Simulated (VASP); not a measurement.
# TiOs (Pm-3m) in VASP: notebook

TiOs is run at these levels: r2SCAN; tasks: relaxation of the atoms.

Program: VASP 6.6.1. These are calculated values, not measurements. Logs are shortened: lines on timing, memory, paths and dates and some standing lists are left out, and cuts for length are marked.

## (1) The cell of the first run

It takes space group Pm-3m (No. 221, cubic). Conventional cell: a = 3.080 Å, b = 3.080 Å, c = 3.080 Å, α = 90.00°, β = 90.00°, γ = 90.00°. Within 3.5 Å of Ti (site symmetry m-3m) lie 8 Os at 2.67 Å and 6 Ti at 3.08 Å. Within 3.5 Å of Os (site symmetry m-3m) lie 8 Ti at 2.67 Å and 6 Os at 3.08 Å.

## (2) Relaxation of the atoms, r2SCAN

Input file POSCAR:

```
TiOs
1.0
    3.0804244000      0.0000000000      0.0000000000
    0.0000000000      3.0804244000      0.0000000000
    0.0000000000      0.0000000000      3.0804244000
Ti Os
1 1
Direct
    0.5000000000      0.5000000000      0.5000000000
    0.0000000000      0.0000000000      0.0000000000
```

Input file INCAR.step1:

```
PREC     = Accurate       # precision mode
ENCUT    = 520            # plane-wave cutoff, eV
ISMEAR   = -1             # smearing method
SIGMA    = 0.1            # smearing width, eV
LREAL    = F              # projectors in reciprocal space
LASPH    = T              # aspherical terms in the spheres
NELM     = 100            # most SCF steps
GGA      = PE             # functional
ALGO     = Normal         # electronic algorithm
EDIFF    = 1E-4           # SCF threshold, eV
LWAVE    = T              # write WAVECAR
LCHARG   = F              # write CHGCAR
```

Input file INCAR.step2:

```
PREC     = Accurate       # precision mode
ENCUT    = 520            # plane-wave cutoff, eV
EDIFF    = 1E-6           # SCF threshold, eV
ISMEAR   = -1             # smearing method
SIGMA    = 0.1            # smearing width, eV
LREAL    = F              # projectors in reciprocal space
LASPH    = T              # aspherical terms in the spheres
NELM     = 100            # most SCF steps
ALGO     = Normal         # electronic algorithm
ISIF     = 2              # what is computed and relaxed
LWAVE    = F              # write WAVECAR
LCHARG   = F              # write CHGCAR
METAGGA  = R2SCAN         # meta-GGA
LMIXTAU  = T            
IBRION   = 2              # ionic algorithm
NSW      = 50             # ionic steps
EDIFFG   = -0.01          # ionic threshold
ISTART   = 1
```

Input file KPOINTS:

```
regular mesh
0
Gamma
  11 11 11
```

Potentials or basis: VASP PAW PBE potentials, release 64 (Ti_sv, Os).

On the command line:

```sh
cat potpaw_PBE.64/Ti_sv/POTCAR potpaw_PBE.64/Os/POTCAR > POTCAR
cp INCAR.step1 INCAR
mpirun -np 1 vasp_std > vasp.out
cp INCAR.step2 INCAR
mpirun -np 1 vasp_std > vasp.out
```

OUTCAR:

```text
PREC = Accurate
   ENCUT = 520
   EDIFF = 1E-6
   ISMEAR = -1
   LREAL = F
   LASPH = T
   NELM = 100
   ISIF = 2
   METAGGA = R2SCAN
   IBRION = 2
   NSW = 50
   EDIFFG = -0.01
   ISTART = 1

 ion  position               nearest neighbor table
   1  0.500  0.500  0.500-   2 2.67   2 2.67   2 2.67   2 2.67   2 2.67   2 2.67   2 2.67   2 2.67

   2  0.000  0.000  0.000-   1 2.67   1 2.67   1 2.67   1 2.67   1 2.67   1 2.67   1 2.67   1 2.67

  LATTYP: Found a simple cubic cell.
 ALAT       =     3.0804244000

  Lattice vectors:

 A1 = (   3.0804244000,   0.0000000000,   0.0000000000)
 A2 = (   0.0000000000,   3.0804244000,   0.0000000000)
 A3 = (   0.0000000000,   0.0000000000,   3.0804244000)

Analysis of symmetry for initial positions (statically):
=====================================================================
 Subroutine PRICEL returns:
 Original cell was already a primitive cell.

 Routine SETGRP: Setting up the symmetry group for a
 simple cubic supercell.

 Subroutine GETGRP returns: Found 48 space group operations
 (whereof 48 operations were pure point group operations)
 out of a pool of 48 trial point group operations.

The static configuration has the point symmetry O_h .

Analysis of symmetry for dynamics (positions and initial velocities):
=====================================================================
 Subroutine PRICEL returns:
 Original cell was already a primitive cell.

 Routine SETGRP: Setting up the symmetry group for a
 simple cubic supercell.

 Subroutine GETGRP returns: Found 48 space group operations
 (whereof 48 operations were pure point group operations)
 out of a pool of 48 trial point group operations.

The dynamic configuration has the point symmetry O_h .

 Subroutine INISYM returns: Found 48 space group operations
 (whereof 48 operations are pure point group operations),
 and found     1 'primitive' translations

----------------------------------------------------------------------------------------

                                     Primitive cell

  volume of cell :      29.2302

  direct lattice vectors                    reciprocal lattice vectors
     3.080424400  0.000000000  0.000000000     0.324630593  0.000000000  0.000000000
     0.000000000  3.080424400  0.000000000     0.000000000  0.324630593  0.000000000
     0.000000000  0.000000000  3.080424400     0.000000000  0.000000000  0.324630593

  length of vectors
     3.080424400  3.080424400  3.080424400     0.324630593  0.324630593  0.324630593

  position of ions in fractional coordinates (direct lattice)
     0.500000000  0.500000000  0.500000000
     0.000000000  0.000000000  0.000000000

  ion indices of the primitive-cell ions
   primitive index   ion index
                 1           1
                 2           2

----------------------------------------------------------------------------------------

 KPOINTS: regular mesh

Automatic generation of k-mesh.
 Grid dimensions read from file:
 generate k-points for:   11   11   11

 Generating k-lattice:

  Cartesian coordinates                     Fractional coordinates (reciprocal lattice)
     0.029511872  0.000000000  0.000000000     0.090909091  0.000000000  0.000000000
     0.000000000  0.029511872  0.000000000     0.000000000  0.090909091  0.000000000
     0.000000000  0.000000000  0.029511872     0.000000000  0.000000000  0.090909091

  Length of vectors
     0.029511872  0.029511872  0.029511872

  Shift w.r.t. Gamma in fractional coordinates (k-lattice)
     0.000000000  0.000000000  0.000000000

 Subroutine IBZKPT returns following result:
 ===========================================

 Found     56 irreducible k-points:

 Following reciprocal coordinates:
            Coordinates               Weight
  0.000000  0.000000  0.000000      1.000000
  0.090909  0.000000  0.000000      6.000000
  0.181818  0.000000  0.000000      6.000000
  0.272727  0.000000  0.000000      6.000000
  0.363636  0.000000  0.000000      6.000000
  0.454545  0.000000  0.000000      6.000000
[... 16 lines left out ...]
  0.181818  0.090909  0.090909     24.000000
  0.272727  0.090909  0.090909     24.000000
 [... further k-points ...]
   k-points           NKPTS =     56   k-points in BZ     NKDIM =     56   number of bands    NBANDS=     14
   number of dos      NEDOS =    301   number of ions     NIONS =      2
   total plane-waves  NPLWV =  13824
   dimension x,y,z NGX =    24 NGY =   24 NGZ =   24
   dimension x,y,z NGXF=    48 NGYF=   48 NGZF=   48
   ions per type =               1   1
   NGX,Y,Z   is equivalent  to a cutoff of  12.95, 12.95, 12.95 a.u.
   NGXF,Y,Z  is equivalent  to a cutoff of  25.90, 25.90, 25.90 a.u.
 SYSTEM =  unknown system
   PREC   = accura    normal or accurate (medium, high low for compatibility)
   ISTART =      1    job   : 0-new  1-cont  2-samecut
   ICHARG =      0    charge: 1-file 2-atom 10-const
   ISPIN  =      1    spin polarized calculation?
   LNONCOLLINEAR =      F non collinear calculations
   LSORBIT =      F    spin-orbit coupling
   LASPH  =      T    aspherical Exc in radial PAW
   ENCUT  =  520.0 eV  38.22 Ry    6.18 a.u.   5.73  5.73  5.73*2*pi/ulx,y,z
   NELM   =    100;   NELMIN=  2; NELMDL=  0     # of ELM steps
   EDIFF  = 0.1E-05   stopping-criterion for ELM
   LREAL  =      F    real-space projection
   EDIFFG = -.1E-01   stopping-criterion for IOM
   NSW    =     50    number of steps for IOM
   IBRION =      2    ionic relax: 0-MD 1-quasi-New 2-CG
   NFREE  =      1    steps in history (QN), initial steepest desc. (CG)
   ISIF   =      2    stress and relaxation
   ISYM   =      2    0-nonsym 1-usesym 2-fastsym
   POTIM  = 0.5000    time-step for ionic-motion
   TEBEG  =    0.0;   TEEND  =   0.0 temperature during run
   PSTRESS=    0.0 pullay stress
   NELECT =      20.0000    total number of electrons
   NUPDOWN=      -1.0000    fix difference up-down
   EMIN   =  10.00;   EMAX   =-10.00  energy-range for DOS
   EFERMI =   0.00;   METHOD = LEGACY
   ISMEAR =    -1;   SIGMA  =   0.10  broadening in eV -4-tet -1-fermi 0-gaus
   EFERMI_NEDOS =   21; number of points for ismear=-14 and -15
   IALGO  =     38    algorithm
   IMIX   =      4    mixing-type and parameters
     AMIX     =   0.40;   BMIX     =  1.00
     AMIX_MAG =   1.60;   BMIX_MAG =  1.00
  volume/ion in A,a.u.               =      14.62        98.63
  Fermi-wavevector in a.u.,A,eV,Ry     =   1.442583  2.726087 28.314363  2.081047
  Thomas-Fermi vector in A             =   2.561087
   LORBIT       =      0    0 simple, 1 ext, 2 COOP (PROOUT), +10 PAW based schemes
   METAGGA = R2SCAN    functional components
   LHFCALC =     F    Hartree Fock is set to
   AEXX    =    0.0000 exact exchange contribution
   IVDW    =     0    specifies the selected vdW correction
   LEPSILON=     F    determine dielectric tensor
   LRPA    =     F    only Hartree local field effects (RPA)
 conjugate gradient relaxation of ions
 non-spin polarized calculation
  energy-cutoff  :      520.00
  volume of cell :       29.23
 maximum number of plane-waves:       804
 NGX is ok and might be reduce to    24
   NGX = 11   NGY = 11   NGZ = 11

 number of electron      20.0000006 magnetization

 Free energy of the ion-electron system (eV)
  ---------------------------------------------------
  ext. energy  EPLUGINS =         0.00000000
  ---------------------------------------------------
  free energy    TOTEN  =       -67.62406711 eV

  energy without entropy =      -67.61073821  energy(sigma->0) =      -67.61740266

 E-fermi :   9.3693     XC(G=0): -14.2394

 val. band max:        9.2949938034   @ k =   0.4545   0.4545   0.0909
 cond. band min:       9.4168077231   @ k =   0.4545   0.0909   0.0909
 fundamental gap:      0.1218139196
 Fermi energy:         9.3693009679

 k-point     1 :       0.0000    0.0000    0.0000
  band No.  band energies     occupation
      1     -50.0620      2.00000
      2     -25.1550      2.00000
      3     -25.1550      2.00000
      4     -25.1550      2.00000
      5       0.3506      2.00000
      6       3.8924      2.00000
      7       3.8924      2.00000
      8       7.9044      2.00000
      9       7.9045      2.00000
     10       7.9045      2.00000
     11      11.4399      0.00000
     12      11.4399      0.00000
     13      13.1326      0.00000
     14      13.1326      0.00000

 k-point     2 :       0.0909    0.0000    0.0000
  band No.  band energies     occupation
      1     -50.0599      2.00000
      2     -25.1755      2.00000
      3     -25.1546      2.00000
      4     -25.1546      2.00000
      5       0.5381      2.00000
      6       3.9830      2.00000
      7       4.0320      2.00000
      8       7.8658      2.00000
      9       7.8658      2.00000
     10       7.9722      2.00000
     11      11.2500      0.00000
     12      11.5053      0.00000
     13      12.7383      0.00000
     14      12.7383      0.00000

 k-point     3 :       0.1818    0.0000    0.0000
  band No.  band energies     occupation
      1     -50.0541      2.00000
      2     -25.2301      2.00000
      3     -25.1533      2.00000
      4     -25.1533      2.00000
      5       1.0740      2.00000
      6       4.2473      2.00000
      7       4.4187      2.00000
      8       7.7682      2.00000
      9       7.7682      2.00000
     10       8.1683      1.99999
     11      10.7260      0.00000
     12      11.6767      0.00000
     13      11.9106      0.00000
     14      11.9106      0.00000
[... 324 lines left out ...]
 k-point    23 :       0.1818    0.0909    0.0909
  band No.  band energies     occupation
      1     -50.0503      2.00000
      2     -25.2277      2.00000
      3     -25.1722      2.00000
      4     -25.1693      2.00000
      5       1.4150      2.00000
      6       4.4730      2.00000
      7       4.6200      2.00000
      8       7.4568      2.00000
      9       7.5199      2.00000
     10       8.3853      1.99989
     11      10.8947      0.00000
     12      10.9135      0.00000
     13      11.5194      0.00000
     14      11.9697      0.00000

 k-point    24 :       0.2727    0.0909    0.0909
  band No.  band energies     occupation
      1     -50.0432      2.00000
      2     -25.2957      2.00000
      3     -25.1679      2.00000
      4     -25.1677      2.00000
      5       2.1694      2.00000
      6       4.8430      2.00000
      7       5.1267      2.00000
      8       7.3093      2.00000
      9       7.3219      2.00000
     10       8.3499      1.99993
     11      10.3617      0.00010
     12      10.6219      0.00001
     13      11.1646      0.00000
     14      11.7616      0.00000

 [... further k-points ...]

------------------------ aborting loop because EDIFF is reached ----------------------------------------

  FORCE on cell =-STRESS in cart. coord.  units (eV):
  Direction    XX          YY          ZZ          XY          YZ          ZX
  --------------------------------------------------------------------------------------
  -------------------------------------------------------------------------------------
  Total        0.1599477      0.1599477      0.1599477      0.0000000      0.0000000     -0.0000000
  in kB        8.7671168      8.7671168      8.7671168      0.0000000      0.0000000     -0.0000000
  external PRESSURE =       8.7671168 kB  Pullay stress =       0.0000000 kB

 VOLUME and BASIS-vectors are now :
 -----------------------------------------------------------------------------
  energy-cutoff  :      520.00
  volume of cell :       29.23
      direct lattice vectors                 reciprocal lattice vectors
     3.080424400  0.000000000  0.000000000     0.324630593  0.000000000  0.000000000
     0.000000000  3.080424400  0.000000000     0.000000000  0.324630593  0.000000000
     0.000000000  0.000000000  3.080424400     0.000000000  0.000000000  0.324630593

 POSITION                                       TOTAL-FORCE (eV/Angst)
 -----------------------------------------------------------------------------------
      1.54021      1.54021      1.54021         0.000000      0.000000      0.000000
      0.00000      0.00000      0.00000         0.000000      0.000000      0.000000
 -----------------------------------------------------------------------------------
    total drift:                                0.000000      0.000000     -0.000000

  FREE ENERGIE OF THE ION-ELECTRON SYSTEM (eV)
  ---------------------------------------------------
  free  energy   TOTEN  =       -67.6240671051 eV

  energy  without entropy=      -67.6107382052  energy(sigma->0) =      -67.61740266

 reached required accuracy - stopping structural energy minimisation
```

It took 47 s on 1 thread of Intel Xeon Platinum 8488C (Sapphire Rapids), shared host; peak memory 0.16 GiB.

What came out:

```
Free energy             : -67.6241 eV
Pressure after relaxing : 0.9 GPa
Band gap on the k mesh  : zero (bands 10 and 11 overlap by 0.63 eV)
```

Final structure:
```
CELL_PARAMETERS angstrom
3.08042 0.00000 0.00000
0.00000 3.08042 0.00000
0.00000 0.00000 3.08042
ATOMIC_POSITIONS crystal
Ti 0.50000 0.50000 0.50000
Os 0.00000 0.00000 0.00000
```

Levels at points of the mesh, in eV from the Fermi level:
```csv
k point,band 8,band 9,band 10,band 11,band 12,band 13
"(0.00, 0.00, 0.00)",-1.46,-1.46,-1.46,2.07,2.07,3.76
```

Caveat: the relaxation stopped at its first step, so nothing moved; the PAW data sets were made with another functional, which shifts forces and pressure a little; spin-orbit coupling is left out, which moves the levels of the heavy elements.

## (3) Relaxation of the atoms, r2SCAN

This run uses another cell than the first one, of 14.91 Å³/atom.

Input file POSCAR:

```
TiOs
1.0
    3.1008251600      0.0000000000      0.0000000000
    0.0000000000      3.1008251600      0.0000000000
    0.0000000000      0.0000000000      3.1008251600
Ti Os
1 1
Direct
    0.5000000000      0.5000000000      0.5000000000
    0.0000000000      0.0000000000      0.0000000000
```

Input file INCAR.step1:

```
PREC = Accurate
ENCUT = 520
ISMEAR = -1
SIGMA = 0.1
LREAL = False
LASPH = True
NELM = 80
GGA = PE
ALGO = Normal
EDIFF = 1E-4
LWAVE = True
LCHARG = False
```

Input file INCAR.step2:

```
PREC = Accurate
ENCUT = 520
EDIFF = 1E-6
ISMEAR = -1
SIGMA = 0.1
LREAL = False
LASPH = True
NELM = 80
ALGO = Normal
ISIF = 2
LWAVE = False
LCHARG = False
METAGGA = R2SCAN
LMIXTAU = True
IBRION = 2
NSW = 50
EDIFFG = -0.01
ISTART = 1
```

KPOINTS is that of step 2.

Potentials or basis: VASP PAW PBE potentials, release 64 (Ti_sv, Os).

On the command line:

```sh
cat potpaw_PBE.64/Ti_sv/POTCAR potpaw_PBE.64/Os/POTCAR > POTCAR
cp INCAR.step1 INCAR
mpirun -np 1 vasp_std > vasp.out
cp INCAR.step2 INCAR
mpirun -np 1 vasp_std > vasp.out
```

Wall time 45 s (1 thread of Intel Xeon Platinum 8488C (Sapphire Rapids), shared host); peak memory 0.16 GiB.

Results (log left out):

```yaml
Free_energy: -67.6182 eV
Pressure_after_relaxing: -4.2 GPa
Band_gap_on_the_k_mesh: zero (bands 10 and 11 overlap by 0.59 eV)
```

Final structure:
```
CELL_PARAMETERS angstrom
3.10083 0.00000 0.00000
0.00000 3.10083 0.00000
0.00000 0.00000 3.10083
ATOMIC_POSITIONS crystal
Ti 0.50000 0.50000 0.50000
Os 0.00000 0.00000 0.00000
```

Levels at points of the mesh, in eV from the Fermi level:
| k point | band 8 | band 9 | band 10 | band 11 | band 12 | band 13 |
| --- | --- | --- | --- | --- | --- | --- |
| (0.00, 0.00, 0.00) | -1.43 | -1.43 | -1.43 | 2.03 | 2.03 | 3.66 |

Caveat: the relaxation stopped at its first step, so nothing moved; the PAW data sets were made with another functional, which shifts forces and pressure a little; spin-orbit coupling is left out, which moves the levels of the heavy elements.
